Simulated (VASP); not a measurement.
# ZrPbO3 (P1) in VASP: single point with LDA

Aim: the single point of ZrPbO3 with LDA.

Program: VASP 6.6.1. These are calculated values, not measurements. Logs are shortened: lines on timing, memory, paths and dates and some standing lists are left out, and cuts for length are marked.

## Step 1: The cell of the first run

The typed cell holds 5 atoms: a = 4.154 Å, b = 4.117 Å, c = 4.125 Å, α = 89.35°, β = 89.12°, γ = 88.43°.

## Step 2: Single point, LDA

File INCAR:

```
PREC     = Accurate       # precision mode
ENCUT    = 600            # plane-wave cutoff, eV
EDIFF    = 1E-6           # SCF threshold, eV
ISMEAR   = 0              # smearing method
SIGMA    = 0.05           # smearing width, eV
LREAL    = False          # projectors in reciprocal space
LASPH    = True           # aspherical terms in the spheres
NELM     = 120            # most SCF steps
ALGO     = Normal         # electronic algorithm
ISIF     = 2              # what is computed and relaxed
LWAVE    = False          # write WAVECAR
LCHARG   = False          # write CHGCAR
NBANDS   = 30             # bands
GGA_COMPAT= False
```

File KPOINTS:

```
Automatic mesh
0
Gamma
  6 6 6
```

File POSCAR:

```
ZrPbO3
1.0
    4.1530370165      0.0563947426      0.0317616658
    0.0563947426      4.1167344653      0.0229931395
    0.0317616658      0.0229931395      4.1249371851
Zr Pb O
1 1 3
Direct
   -0.0135551742     -0.0099323586      0.0122855189
    0.4348104332      0.4373103619      0.5507944623
    0.5057283029      0.0321399541     -0.0299951807
    0.0375050100      0.0350913422      0.4970671359
    0.0355114281      0.5053907004     -0.0301519364
```

Potentials or basis: VASP PAW LDA potentials, release 64 (Zr_sv, Pb_d, O).

On the command line:

```bash
cat potpaw_LDA.64/Zr_sv/POTCAR potpaw_LDA.64/Pb_d/POTCAR potpaw_LDA.64/O/POTCAR > POTCAR
mpirun -np 1 vasp_std > vasp.out
```

OUTCAR:

```text
PREC = Accurate
   ENCUT = 600
   EDIFF = 1E-6
   ISMEAR = 0
   LREAL = False
   LASPH = True
   NELM = 120
   ISIF = 2

 ion  position               nearest neighbor table
   1  0.986  0.990  0.012-   3 2.01   5 2.01   4 2.03   4 2.14   5 2.14   3 2.17   2 3.24   2 3.47
                             2 3.48   2 3.49   2 3.64   2 3.66   2 3.82   2 3.92
   2  0.435  0.437  0.551-   4 2.38   5 2.39   3 2.40   4 2.93   3 2.94   5 2.94   4 2.97   3 3.04
                             1 3.24   1 3.47   1 3.48   1 3.49   1 3.64   1 3.66   1 3.82   1 3.92
   3  0.506  0.032  0.970-   1 2.01   1 2.17   2 2.40   2 2.94   2 3.04
   4  0.038  0.035  0.497-   1 2.03   1 2.14   2 2.38   2 2.93   2 2.97
   5  0.036  0.505  0.970-   1 2.01   1 2.14   2 2.39   2 2.94

  Warning from LATTYP: Got some problem with cell dimensions!
  Tried to take original basis but could not verify dimensions!
  LATTYP: Found a triclinic cell.
 ALAT       =     4.1535413361
 B/A-ratio  =     1.3886754948
 C/A-ratio  =     0.9931581781
 COS(alpha) =     0.0030649628
 COS(beta)  =     0.0154208550
 COS(gamma) =     0.7006133698

  Lattice vectors:

 A1 = (  -4.1530370165,  -0.0563947426,  -0.0317616658)
 A2 = (  -4.0966422739,   4.0603397227,  -0.0087685263)
 A3 = (  -0.0317616658,  -0.0229931395,  -4.1249371851)

Analysis of symmetry for initial positions (statically):
=====================================================================
 Subroutine PRICEL returns:
 Original cell was already a primitive cell.

 Routine SETGRP: Setting up the symmetry group for a
 triclinic supercell.

 Subroutine GETGRP returns: Found  1 space group operations
 (whereof  1 operations were pure point group operations)
 out of a pool of  2 trial point group operations.

The static configuration has the point symmetry C_1 .

Analysis of symmetry for dynamics (positions and initial velocities):
=====================================================================
 Subroutine PRICEL returns:
 Original cell was already a primitive cell.

 Routine SETGRP: Setting up the symmetry group for a
 triclinic supercell.

 Subroutine GETGRP returns: Found  1 space group operations
 (whereof  1 operations were pure point group operations)
 out of a pool of  2 trial point group operations.

The dynamic configuration has the point symmetry C_1 .

 Subroutine INISYM returns: Found  1 space group operations
 (whereof  1 operations are pure point group operations),
 and found     1 'primitive' translations

----------------------------------------------------------------------------------------

                                     Primitive cell

  volume of cell :      70.5045

  direct lattice vectors                    reciprocal lattice vectors
     4.153037016  0.056394743  0.031761666     0.240846350 -0.003289075 -0.001836163
     0.056394743  4.116734465  0.022993139    -0.003289075  0.242963459 -0.001328996
     0.031761666  0.022993139  4.124937185    -0.001836163 -0.001328996  0.242449480

  length of vectors
     4.153541336  4.117184925  4.125123546     0.240875806  0.242989355  0.242460076

  position of ions in fractional coordinates (direct lattice)
     0.986444826  0.990067641  0.012285519
     0.434810433  0.437310362  0.550794462
     0.505728303  0.032139954  0.970004819
     0.037505010  0.035091342  0.497067136
     0.035511428  0.505390700  0.969848064

  ion indices of the primitive-cell ions
   primitive index   ion index
                 1           1
                 2           2
                 3           3
                 4           4
                 5           5

----------------------------------------------------------------------------------------

 KPOINTS: Automatic mesh

Automatic generation of k-mesh.
 Grid dimensions read from file:
 generate k-points for:    6    6    6

 Generating k-lattice:

  Cartesian coordinates                     Fractional coordinates (reciprocal lattice)
     0.040141058 -0.000548179 -0.000306027     0.166666667  0.000000000  0.000000000
    -0.000548179  0.040493910 -0.000221499     0.000000000  0.166666667  0.000000000
    -0.000306027 -0.000221499  0.040408247     0.000000000 -0.000000000  0.166666667

  Length of vectors
     0.040145968  0.040498226  0.040410013

  Shift w.r.t. Gamma in fractional coordinates (k-lattice)
     0.000000000  0.000000000  0.000000000

 Subroutine IBZKPT returns following result:
 ===========================================

 Found    112 irreducible k-points:

 Following reciprocal coordinates:
            Coordinates               Weight
  0.000000  0.000000  0.000000      1.000000
  0.166667  0.000000  0.000000      2.000000
  0.333333  0.000000 -0.000000      2.000000
  0.500000  0.000000 -0.000000      1.000000
  0.000000  0.166667 -0.000000      2.000000
  0.166667  0.166667  0.000000      2.000000
[... 16 lines left out ...]
  0.333333  0.000000  0.166667      2.000000
  0.500000  0.000000  0.166667      2.000000
 [... further k-points ...]
   k-points           NKPTS =    112   k-points in BZ     NKDIM =    112   number of bands    NBANDS=     30
   number of dos      NEDOS =    301   number of ions     NIONS =      5
   total plane-waves  NPLWV =  46656
   dimension x,y,z NGX =    36 NGY =   36 NGZ =   36
   dimension x,y,z NGXF=    72 NGYF=   72 NGZF=   72
   ions per type =               1   1   3
   NGX,Y,Z   is equivalent  to a cutoff of  14.41, 14.54, 14.51 a.u.
   NGXF,Y,Z  is equivalent  to a cutoff of  28.82, 29.07, 29.02 a.u.
 SYSTEM =  unknown system
   PREC   = accura    normal or accurate (medium, high low for compatibility)
   ISTART =      0    job   : 0-new  1-cont  2-samecut
   ICHARG =      2    charge: 1-file 2-atom 10-const
   ISPIN  =      1    spin polarized calculation?
   LNONCOLLINEAR =      F non collinear calculations
   LSORBIT =      F    spin-orbit coupling
   LASPH  =      T    aspherical Exc in radial PAW
   ENCUT  =  600.0 eV  44.10 Ry    6.64 a.u.   8.30  8.22  8.24*2*pi/ulx,y,z
   NELM   =    120;   NELMIN=  2; NELMDL= -5     # of ELM steps
   EDIFF  = 0.1E-05   stopping-criterion for ELM
   LREAL  =      F    real-space projection
[... 7 lines left out ...]
   TEBEG  =    0.0;   TEEND  =   0.0 temperature during run
   PSTRESS=    0.0 pullay stress
   NELECT =      44.0000    total number of electrons
   NUPDOWN=      -1.0000    fix difference up-down
   EMIN   =  10.00;   EMAX   =-10.00  energy-range for DOS
   EFERMI =   0.00;   METHOD = LEGACY
   ISMEAR =     0;   SIGMA  =   0.05  broadening in eV -4-tet -1-fermi 0-gaus
   EFERMI_NEDOS =   21; number of points for ismear=-14 and -15
   IALGO  =     38    algorithm
   IMIX   =      4    mixing-type and parameters
     AMIX     =   0.40;   BMIX     =  1.00
     AMIX_MAG =   1.60;   BMIX_MAG =  1.00
  volume/ion in A,a.u.               =      14.10        95.16
  Fermi-wavevector in a.u.,A,eV,Ry     =   1.399008  2.643742 26.629640  1.957223
  Thomas-Fermi vector in A             =   2.522110
   LORBIT       =      0    0 simple, 1 ext, 2 COOP (PROOUT), +10 PAW based schemes
   GGA     = CA    functional components
   LHFCALC =     F    Hartree Fock is set to
   AEXX    =    0.0000 exact exchange contribution
   IVDW    =     0    specifies the selected vdW correction
   LEPSILON=     F    determine dielectric tensor
   LRPA    =     F    only Hartree local field effects (RPA)
 non-spin polarized calculation
 Gauss-broadening in eV      SIGMA  =   0.05
  energy-cutoff  :      600.00
  volume of cell :       70.50
 maximum number of plane-waves:      2369
 NGX is ok and might be reduce to    36
   NGX = 17   NGY = 17   NGZ = 17

 number of electron      44.0000001 magnetization

 Free energy of the ion-electron system (eV)
  ---------------------------------------------------
  ext. energy  EPLUGINS =         0.00000000
  ---------------------------------------------------
  free energy    TOTEN  =       -43.41778903 eV

  energy without entropy =      -43.41778903  energy(sigma->0) =      -43.41778903

 E-fermi :   5.7081     XC(G=0): -11.4646

 val. band max:        5.4245677818   @ k =   0.0000   0.0000   0.5000
 cond. band min:       8.2684024759   @ k =   0.0000   0.5000   0.0000
 fundamental gap:      2.8438346941
 Fermi energy:         5.7081066805

 k-point     1 :       0.0000    0.0000    0.0000
  band No.  band energies     occupation
      1     -41.4818      2.00000
      2     -19.8736      2.00000
      3     -19.8596      2.00000
      4     -19.8474      2.00000
      5     -11.6784      2.00000
      6     -11.0930      2.00000
[... 22 lines left out ...]
     29      13.1288      0.00000
     30      13.1912      0.00000

 k-point     2 :       0.1667    0.0000    0.0000
  band No.  band energies     occupation
      1     -41.4809      2.00000
      2     -19.9311      2.00000
      3     -19.8596      2.00000
      4     -19.8557      2.00000
      5     -11.5770      2.00000
      6     -11.0869      2.00000
[... 22 lines left out ...]
     29      13.1634      0.00000
     30      13.8489      0.00000

 k-point     3 :       0.3333    0.0000   -0.0000
  band No.  band energies     occupation
      1     -41.4790      2.00000
      2     -20.0618      2.00000
      3     -19.8571      2.00000
      4     -19.8529      2.00000
      5     -11.4351      2.00000
      6     -11.0781      2.00000
[... 22 lines left out ...]
     29      13.1413      0.00000
     30      14.8390      0.00000

 k-point     4 :       0.5000    0.0000   -0.0000
  band No.  band energies     occupation
      1     -41.4780      2.00000
      2     -20.1249      2.00000
      3     -19.8556      2.00000
      4     -19.8512      2.00000
      5     -11.3830      2.00000
      6     -11.0740      2.00000
[... 22 lines left out ...]
     29      13.1424      0.00000
     30      15.0678      0.00000

 k-point     5 :       0.0000    0.1667   -0.0000
  band No.  band energies     occupation
      1     -41.4807      2.00000
      2     -19.9440      2.00000
      3     -19.8569      2.00000
      4     -19.8517      2.00000
      5     -11.5610      2.00000
      6     -11.0458      2.00000
[... 22 lines left out ...]
     29      13.0948      0.00000
     30      13.9017      0.00000
[... 526 lines left out ...]
     29      13.1272      0.00000
     30      13.8433      0.00000

 k-point    22 :       0.1667    0.0000    0.1667
  band No.  band energies     occupation
      1     -41.4798      2.00000
      2     -19.9484      2.00000
      3     -19.9140      2.00000
      4     -19.8538      2.00000
      5     -11.4510      2.00000
      6     -10.9840      2.00000
[... 22 lines left out ...]
     29      13.4685      0.00000
     30      14.3292      0.00000

 k-point    23 :       0.3333    0.0000    0.1667
  band No.  band energies     occupation
      1     -41.4779      2.00000
      2     -20.0608      2.00000
      3     -19.9266      2.00000
      4     -19.8528      2.00000
      5     -11.3341      2.00000
      6     -10.9707      2.00000
[... 22 lines left out ...]
     29      13.5477      0.00000
     30      15.2259      0.00000

 k-point    24 :       0.5000    0.0000    0.1667
  band No.  band energies     occupation
      1     -41.4769      2.00000
      2     -20.1219      2.00000
      3     -19.9261      2.00000
      4     -19.8515      2.00000
      5     -11.2921      2.00000
      6     -10.9675      2.00000
[... 22 lines left out ...]
     29      13.5603      0.00000
     30      15.3967      0.00000

 [... further k-points ...]

------------------------ aborting loop because EDIFF is reached ----------------------------------------

  FORCE on cell =-STRESS in cart. coord.  units (eV):
  Direction    XX          YY          ZZ          XY          YZ          ZX
  --------------------------------------------------------------------------------------
  -------------------------------------------------------------------------------------
  Total        0.1255446      0.5660363      0.1872812     -0.4561689     -0.4921779     -0.6513824
  in kB        2.8529357     12.8628809      4.2558692    -10.3662015    -11.1844866    -14.8023273
  external PRESSURE =       6.6572286 kB  Pullay stress =       0.0000000 kB

 VOLUME and BASIS-vectors are now :
 -----------------------------------------------------------------------------
  energy-cutoff  :      600.00
  volume of cell :       70.50
      direct lattice vectors                 reciprocal lattice vectors
     4.153037016  0.056394743  0.031761666     0.240846350 -0.003289075 -0.001836163
     0.056394743  4.116734465  0.022993139    -0.003289075  0.242963459 -0.001328996
     0.031761666  0.022993139  4.124937185    -0.001836163 -0.001328996  0.242449480

 POSITION                                       TOTAL-FORCE (eV/Angst)
 -----------------------------------------------------------------------------------
      4.15297      4.13176      0.10477         0.009410      0.008553     -0.001102
      1.84794      1.83748      2.29586         0.026527      0.025207     -0.024869
      2.13293      0.18314      4.01801        -0.038268     -0.000199     -0.000743
      0.17353      0.15801      2.05237         0.001227     -0.000289      0.027283
      0.20679      2.10486      4.01331         0.001104     -0.033272     -0.000568
 -----------------------------------------------------------------------------------
    total drift:                                0.000147      0.000330     -0.000035

  FREE ENERGIE OF THE ION-ELECTRON SYSTEM (eV)
  ---------------------------------------------------
  free  energy   TOTEN  =       -43.4177890308 eV

  energy  without entropy=      -43.4177890308  energy(sigma->0) =      -43.41778903
```

Run time: 6.4 min. Hardware: 1 thread of Oxide Virtual Turin-like, shared host; peak memory 0.35 GiB.

Results:

- Free energy: -43.4178 eV
- Pressure: 0.7 GPa
- Largest force: 0.044 eV/Å
- Band gap on the k mesh: 2.84 eV (least direct gap 2.87 eV)

Forces in eV/Å, atoms in the order of the input:
```
Zr   0.009  0.009 -0.001
Pb   0.027  0.025 -0.025
O   -0.038  0.000 -0.001
O    0.001  0.000  0.027
O    0.001 -0.033 -0.001
```

Caveat: spin-orbit coupling is left out, which moves the levels of the heavy elements. A k mesh can miss the band edges.
